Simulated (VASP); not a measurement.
# Cs2AgSbBr6 (Fm-3m) in VASP: relaxation of the atoms with PBEsol

Aim: the relaxation of the atoms of Cs2AgSbBr6 with PBEsol.

All numbers are computed with VASP 6.6.1; they aren't measurements. Logs are shortened: lines on timing, memory, paths and dates and some standing lists are left out, and cuts for length are marked.

**1. The cell of the first run**

The structure is cubic, space group Fm-3m (No. 225). The conventional cell has a = 11.440 Å, b = 11.440 Å, c = 11.440 Å, α = 90.00°, β = 90.00°, γ = 90.00°. Within 5.3 Å of Cs (site symmetry -43m) lie 12 Br at 4.04 Å and 4 Ag at 4.95 Å and 4 Sb at 4.95 Å. Within 3.8 Å of Ag (site symmetry m-3m) lie 6 Br at 2.86 Å. Sb (site symmetry m-3m) has 6 Br at 2.86 Å within 3.8 Å. Br (site symmetry 4mm) has 1 Sb at 2.86 Å and 1 Ag at 2.86 Å within 3.8 Å.

**2. Relaxation of the atoms, PBEsol (37.43 Å³/atom)**

Input file INCAR:

```
ALGO = Normal
EDIFF = 1E-7
EDIFFG = -0.01
ENCUT = 520
GGA = PS
IBRION = 2
ISIF = 2
ISMEAR = 0
KPAR = 2
LASPH = T
LCHARG = F
LREAL = F
LWAVE = F
NELM = 80
NSW = 50
PREC = Accurate
SIGMA = 0.02
```

Input file KPOINTS:

```
k-points
0
Gamma
  4 4 4
```

Input file POSCAR:

```
Cs2AgSbBr6
1.0
    0.0000000000      5.7198736884      5.7198736884
    5.7198736884      0.0000000000      5.7198736884
    5.7198736884      5.7198736884      0.0000000000
Cs Ag Sb Br
2 1 1 6
Direct
    0.7500000000      0.7500000000      0.7500000000
    0.2500000000      0.2500000000      0.2500000000
    0.5000000000      0.5000000000      0.5000000000
    0.0000000000      0.0000000000      0.0000000000
    0.7501812278      0.2498187722      0.2498187722
    0.2498187722      0.2498187722      0.7501812278
    0.2498187722      0.7501812278      0.7501812278
    0.2498187722      0.7501812278      0.2498187722
    0.7501812278      0.2498187722      0.7501812278
    0.7501812278      0.7501812278      0.2498187722
```

Potentials or basis: VASP PAW PBE potentials, release 64 (Cs_sv, Ag, Sb, Br).

Command:

```sh
> cat potpaw_PBE.64/Cs_sv/POTCAR potpaw_PBE.64/Ag/POTCAR potpaw_PBE.64/Sb/POTCAR potpaw_PBE.64/Br/POTCAR > POTCAR
> mpirun -np 2 vasp_std > vasp.out
```

OUTCAR:

```text
EDIFF = 1E-7
   EDIFFG = -0.01
   ENCUT = 520
   GGA = PS
   IBRION = 2
   ISIF = 2
   ISMEAR = 0
   LASPH = T
   LREAL = F
   NELM = 80
   NSW = 50
   PREC = Accurate

 ion  position               nearest neighbor table
   1  0.750  0.750  0.750-
   2  0.250  0.250  0.250-
   3  0.500  0.500  0.500-   5 2.86   6 2.86   7 2.86   8 2.86   9 2.86  10 2.86
   4  0.000  0.000  0.000-   5 2.86   6 2.86   7 2.86   8 2.86   9 2.86  10 2.86
   5  0.750  0.250  0.250-   4 2.86   3 2.86
   6  0.250  0.250  0.750-   4 2.86   3 2.86
   7  0.250  0.750  0.750-   4 2.86   3 2.86
   8  0.250  0.750  0.250-   4 2.86   3 2.86
   9  0.750  0.250  0.750-   4 2.86   3 2.86
  10  0.750  0.750  0.250-   4 2.86   3 2.86

  LATTYP: Found a face centered cubic cell.
 ALAT       =    11.4397473768

  Lattice vectors:

 A1 = (   0.0000000000,   5.7198736884,   5.7198736884)
 A2 = (   5.7198736884,   0.0000000000,   5.7198736884)
 A3 = (   5.7198736884,   5.7198736884,   0.0000000000)

Analysis of symmetry for initial positions (statically):
=====================================================================
 Subroutine PRICEL returns:
 Original cell was already a primitive cell.

 Routine SETGRP: Setting up the symmetry group for a
 face centered cubic supercell.

 Subroutine GETGRP returns: Found 48 space group operations
 (whereof 48 operations were pure point group operations)
 out of a pool of 48 trial point group operations.

The static configuration has the point symmetry O_h .

Analysis of symmetry for dynamics (positions and initial velocities):
=====================================================================
 Subroutine PRICEL returns:
 Original cell was already a primitive cell.

 Routine SETGRP: Setting up the symmetry group for a
 face centered cubic supercell.

 Subroutine GETGRP returns: Found 48 space group operations
 (whereof 48 operations were pure point group operations)
 out of a pool of 48 trial point group operations.

The dynamic configuration has the point symmetry O_h .

 Subroutine INISYM returns: Found 48 space group operations
 (whereof 48 operations are pure point group operations),
 and found     1 'primitive' translations

----------------------------------------------------------------------------------------

                                     Primitive cell

  volume of cell :     374.2737

  direct lattice vectors                    reciprocal lattice vectors
     0.000000000  5.719873688  5.719873688    -0.087414518  0.087414518  0.087414518
     5.719873688  0.000000000  5.719873688     0.087414518 -0.087414518  0.087414518
     5.719873688  5.719873688  0.000000000     0.087414518  0.087414518 -0.087414518

  length of vectors
     8.089122945  8.089122945  8.089122945     0.151406386  0.151406386  0.151406386

  position of ions in fractional coordinates (direct lattice)
     0.750000000  0.750000000  0.750000000
     0.250000000  0.250000000  0.250000000
     0.500000000  0.500000000  0.500000000
     0.000000000  0.000000000  0.000000000
     0.750181228  0.249818772  0.249818772
     0.249818772  0.249818772  0.750181228
     0.249818772  0.750181228  0.750181228
     0.249818772  0.750181228  0.249818772
     0.750181228  0.249818772  0.750181228
     0.750181228  0.750181228  0.249818772

  ion indices of the primitive-cell ions
   primitive index   ion index
                 1           1
                 2           2
                 3           3
                 4           4
                 5           5
                 6           6
                 7           7
                 8           8
                 9           9
                10          10

----------------------------------------------------------------------------------------

 KPOINTS: k-points

Automatic generation of k-mesh.
 Grid dimensions read from file:
 generate k-points for:    4    4    4

 Generating k-lattice:

  Cartesian coordinates                     Fractional coordinates (reciprocal lattice)
    -0.021853629  0.021853629  0.021853629     0.250000000  0.000000000  0.000000000
     0.021853629 -0.021853629  0.021853629     0.000000000  0.250000000  0.000000000
     0.021853629  0.021853629 -0.021853629     0.000000000  0.000000000  0.250000000

  Length of vectors
     0.037851597  0.037851597  0.037851597

  Shift w.r.t. Gamma in fractional coordinates (k-lattice)
     0.000000000  0.000000000  0.000000000

 Subroutine IBZKPT returns following result:
 ===========================================

 Found      8 irreducible k-points:

 Following reciprocal coordinates:
            Coordinates               Weight
  0.000000  0.000000  0.000000      1.000000
  0.250000  0.000000  0.000000      8.000000
  0.500000  0.000000  0.000000      4.000000
  0.250000  0.250000  0.000000      6.000000
  0.500000  0.250000  0.000000     24.000000
 -0.250000  0.250000  0.000000     12.000000
  0.500000  0.500000  0.000000      3.000000
 -0.250000  0.500000  0.250000      6.000000
   k-points           NKPTS =      8   k-points in BZ     NKDIM =      8   number of bands    NBANDS=     45
   number of dos      NEDOS =    301   number of ions     NIONS =     10
   total plane-waves  NPLWV = 216000
   dimension x,y,z NGX =    60 NGY =   60 NGZ =   60
   dimension x,y,z NGXF=   120 NGYF=  120 NGZF=  120
   ions per type =               2   1   1   6
   NGX,Y,Z   is equivalent  to a cutoff of  12.33, 12.33, 12.33 a.u.
   NGXF,Y,Z  is equivalent  to a cutoff of  24.66, 24.66, 24.66 a.u.
 SYSTEM =  unknown system
   PREC   = accura    normal or accurate (medium, high low for compatibility)
   ISTART =      0    job   : 0-new  1-cont  2-samecut
   ICHARG =      2    charge: 1-file 2-atom 10-const
   ISPIN  =      1    spin polarized calculation?
   LNONCOLLINEAR =      F non collinear calculations
   LSORBIT =      F    spin-orbit coupling
   LASPH  =      T    aspherical Exc in radial PAW
   ENCUT  =  520.0 eV  38.22 Ry    6.18 a.u.  15.04 15.04 15.04*2*pi/ulx,y,z
   NELM   =     80;   NELMIN=  2; NELMDL= -5     # of ELM steps
   EDIFF  = 0.1E-06   stopping-criterion for ELM
   LREAL  =      F    real-space projection
   EDIFFG = -.1E-01   stopping-criterion for IOM
   NSW    =     50    number of steps for IOM
   IBRION =      2    ionic relax: 0-MD 1-quasi-New 2-CG
   NFREE  =      1    steps in history (QN), initial steepest desc. (CG)
   ISIF   =      2    stress and relaxation
   ISYM   =      2    0-nonsym 1-usesym 2-fastsym
   POTIM  = 0.5000    time-step for ionic-motion
   TEBEG  =    0.0;   TEEND  =   0.0 temperature during run
   PSTRESS=    0.0 pullay stress
   NELECT =      76.0000    total number of electrons
   NUPDOWN=      -1.0000    fix difference up-down
   EMIN   =  10.00;   EMAX   =-10.00  energy-range for DOS
   EFERMI =   0.00;   METHOD = LEGACY
   ISMEAR =     0;   SIGMA  =   0.02  broadening in eV -4-tet -1-fermi 0-gaus
   EFERMI_NEDOS =   21; number of points for ismear=-14 and -15
   IALGO  =     38    algorithm
   IMIX   =      4    mixing-type and parameters
     AMIX     =   0.40;   BMIX     =  1.00
     AMIX_MAG =   1.60;   BMIX_MAG =  1.00
  volume/ion in A,a.u.               =      37.43       252.57
  Fermi-wavevector in a.u.,A,eV,Ry     =   0.962239  1.818368 12.597686  0.925904
  Thomas-Fermi vector in A             =   2.091681
   LORBIT       =      0    0 simple, 1 ext, 2 COOP (PROOUT), +10 PAW based schemes
   GGA     = PS    functional components
   LHFCALC =     F    Hartree Fock is set to
   AEXX    =    0.0000 exact exchange contribution
   IVDW    =     0    specifies the selected vdW correction
   LEPSILON=     F    determine dielectric tensor
   LRPA    =     F    only Hartree local field effects (RPA)
 conjugate gradient relaxation of ions
 non-spin polarized calculation
 Gauss-broadening in eV      SIGMA  =   0.02
  energy-cutoff  :      520.00
  volume of cell :      374.27
 maximum number of plane-waves:     10117
   NGX = 31   NGY = 31   NGZ = 31

--------------------------------------- Ionic step        1  -------------------------------------------

 number of electron      75.9999997 magnetization

 Free energy of the ion-electron system (eV)
  ---------------------------------------------------
  ext. energy  EPLUGINS =         0.00000000
  ---------------------------------------------------
  free energy    TOTEN  =       -31.43028121 eV

  energy without entropy =      -31.43028121  energy(sigma->0) =      -31.43028121

------------------------ aborting loop because EDIFF is reached ----------------------------------------

  FORCE on cell =-STRESS in cart. coord.  units (eV):
  Direction    XX          YY          ZZ          XY          YZ          ZX
  --------------------------------------------------------------------------------------
  -------------------------------------------------------------------------------------
  Total       -4.8910124     -4.8910124     -4.8910124      0.0000000      0.0000000     -0.0000000
  in kB      -20.9372692    -20.9372692    -20.9372692      0.0000000      0.0000000     -0.0000000
  external PRESSURE =     -20.9372692 kB  Pullay stress =       0.0000000 kB

 VOLUME and BASIS-vectors are now :
 -----------------------------------------------------------------------------
  energy-cutoff  :      520.00
  volume of cell :      374.27
      direct lattice vectors                 reciprocal lattice vectors
     0.000000000  5.719873688  5.719873688    -0.087414518  0.087414518  0.087414518
     5.719873688  0.000000000  5.719873688     0.087414518 -0.087414518  0.087414518
     5.719873688  5.719873688  0.000000000     0.087414518  0.087414518 -0.087414518
[... 46 lines left out ...]
 -----------------------------------------------------------------------------------
      8.57981      8.57981      8.57981         0.000000     -0.000000     -0.000000
      2.85994      2.85994      2.85994         0.000000     -0.000000     -0.000000
      5.71987      5.71987      5.71987         0.000000      0.000000     -0.000000
      0.00000      0.00000      0.00000         0.000000      0.000000     -0.000000
      2.85290      5.71987      5.71987        -0.072974      0.000000     -0.000000
      5.71987      5.71987      2.85290         0.000000      0.000000     -0.072974
      8.58684      5.71987      5.71987         0.072974      0.000000     -0.000000
      5.71987      2.85290      5.71987         0.000000     -0.072974     -0.000000
      5.71987      8.58684      5.71987         0.000000      0.072974     -0.000000
      5.71987      5.71987      8.58684         0.000000      0.000000      0.072974
 -----------------------------------------------------------------------------------
    total drift:                                0.000000      0.000000     -0.000000

  FREE ENERGIE OF THE ION-ELECTRON SYSTEM (eV)
  ---------------------------------------------------
  free  energy   TOTEN  =       -31.4329008526 eV

  energy  without entropy=      -31.4329008526  energy(sigma->0) =      -31.43290085

--------------------------------------- Ionic step        3  -------------------------------------------

 number of electron      76.0000002 magnetization

 Free energy of the ion-electron system (eV)
  ---------------------------------------------------
  ext. energy  EPLUGINS =         0.00000000
  ---------------------------------------------------
  free energy    TOTEN  =       -31.43552492 eV

  energy without entropy =      -31.43552492  energy(sigma->0) =      -31.43552492

 E-fermi :   1.0004     XC(G=0):  -8.0510

 val. band max:        0.8549036878   @ k =   0.5000   0.5000   0.0000
 cond. band min:       1.6900324217   @ k =   0.5000   0.0000   0.0000
 fundamental gap:      0.8351287338
 Fermi energy:         1.0004068375

 k-point     1 :       0.0000    0.0000    0.0000
  band No.  band energies     occupation
      1     -19.9382      2.00000
      2     -19.9336      2.00000
      3     -13.7104      2.00000
      4     -13.2511      2.00000
      5     -13.2511      2.00000
      6     -13.2511      2.00000
[... 395 lines left out ...]
 POSITION                                       TOTAL-FORCE (eV/Angst)
 -----------------------------------------------------------------------------------
      8.57981      8.57981      8.57981         0.000000      0.000000      0.000000
      2.85994      2.85994      2.85994         0.000000      0.000000     -0.000000
      5.71987      5.71987      5.71987         0.000000      0.000000      0.000000
      0.00000      0.00000      0.00000         0.000000     -0.000000      0.000000
      2.84077      5.71987      5.71987         0.001394      0.000000      0.000000
      5.71987      5.71987      2.84077         0.000000      0.000000      0.001394
      8.59898      5.71987      5.71987        -0.001394      0.000000      0.000000
      5.71987      2.84077      5.71987         0.000000      0.001394      0.000000
      5.71987      8.59898      5.71987         0.000000     -0.001394      0.000000
      5.71987      5.71987      8.59898         0.000000      0.000000     -0.001394
 -----------------------------------------------------------------------------------
    total drift:                               -0.000000     -0.000000     -0.000000

  FREE ENERGIE OF THE ION-ELECTRON SYSTEM (eV)
  ---------------------------------------------------
  free  energy   TOTEN  =       -31.4355249186 eV

  energy  without entropy=      -31.4355249186  energy(sigma->0) =      -31.43552492

 reached required accuracy - stopping structural energy minimisation
```

It took 3.6 min on 2 MPI ranks of Intel Xeon Platinum 8259CL at 2.50GHz (Skylake/Cascade Lake), shared host; peak memory 0.62 GiB.

Results:

* Free energy: -31.4355 eV
* Energy gained by relaxing: 0.5 meV/atom
* Ionic steps: 3
* Pressure after relaxing: -2.0 GPa
* Band gap on the k mesh: 0.84 eV (least direct gap 1.96 eV)

Step by step:
```tsv
step	energy change (eV)	largest force (eV/Å)	pressure (GPa)
1	0.0000	0.1028	-2.09
2	-0.0026	0.0730	-2.06
3	-0.0052	0.0014	-1.97
```

Final structure:
```yaml
crystal:
  lattice:
    - [0.00000, 5.71987, 5.71987]
    - [5.71987, 0.00000, 5.71987]
    - [5.71987, 5.71987, 0.00000]
  atoms:
    - { symbol: Cs, position: [0.75000, 0.75000, 0.75000] }
    - { symbol: Cs, position: [0.25000, 0.25000, 0.25000] }
    - { symbol: Ag, position: [0.50000, 0.50000, 0.50000] }
    - { symbol: Sb, position: [0.00000, 0.00000, 0.00000] }
    - { symbol: Br, position: [0.75168, 0.24832, 0.24832] }
    - { symbol: Br, position: [0.24832, 0.24832, 0.75168] }
    - { symbol: Br, position: [0.24832, 0.75168, 0.75168] }
    - { symbol: Br, position: [0.24832, 0.75168, 0.24832] }
    - { symbol: Br, position: [0.75168, 0.24832, 0.75168] }
    - { symbol: Br, position: [0.75168, 0.75168, 0.24832] }
```

Levels at points of the mesh, in eV from the valence-band top:
| k point | band 36 | band 37 | band 38 | band 39 | band 40 | band 41 |
| --- | --- | --- | --- | --- | --- | --- |
| (0.00, 0.00, 0.00) | -1.19 | -0.93 | -0.93 | 1.91 | 1.91 | 1.91 |
| (0.50, 0.00, 0.00) | -1.32 | -1.32 | -1.13 | 0.84 | 3.12 | 3.12 |
| (0.50, 0.50, 0.00) | -1.21 | -0.93 | 0.00 | 2.32 | 2.32 | 2.63 |

Caveat: the PAW data sets were made with another functional, which shifts forces and pressure a little; spin-orbit coupling is left out, which moves the levels of the heavy elements.
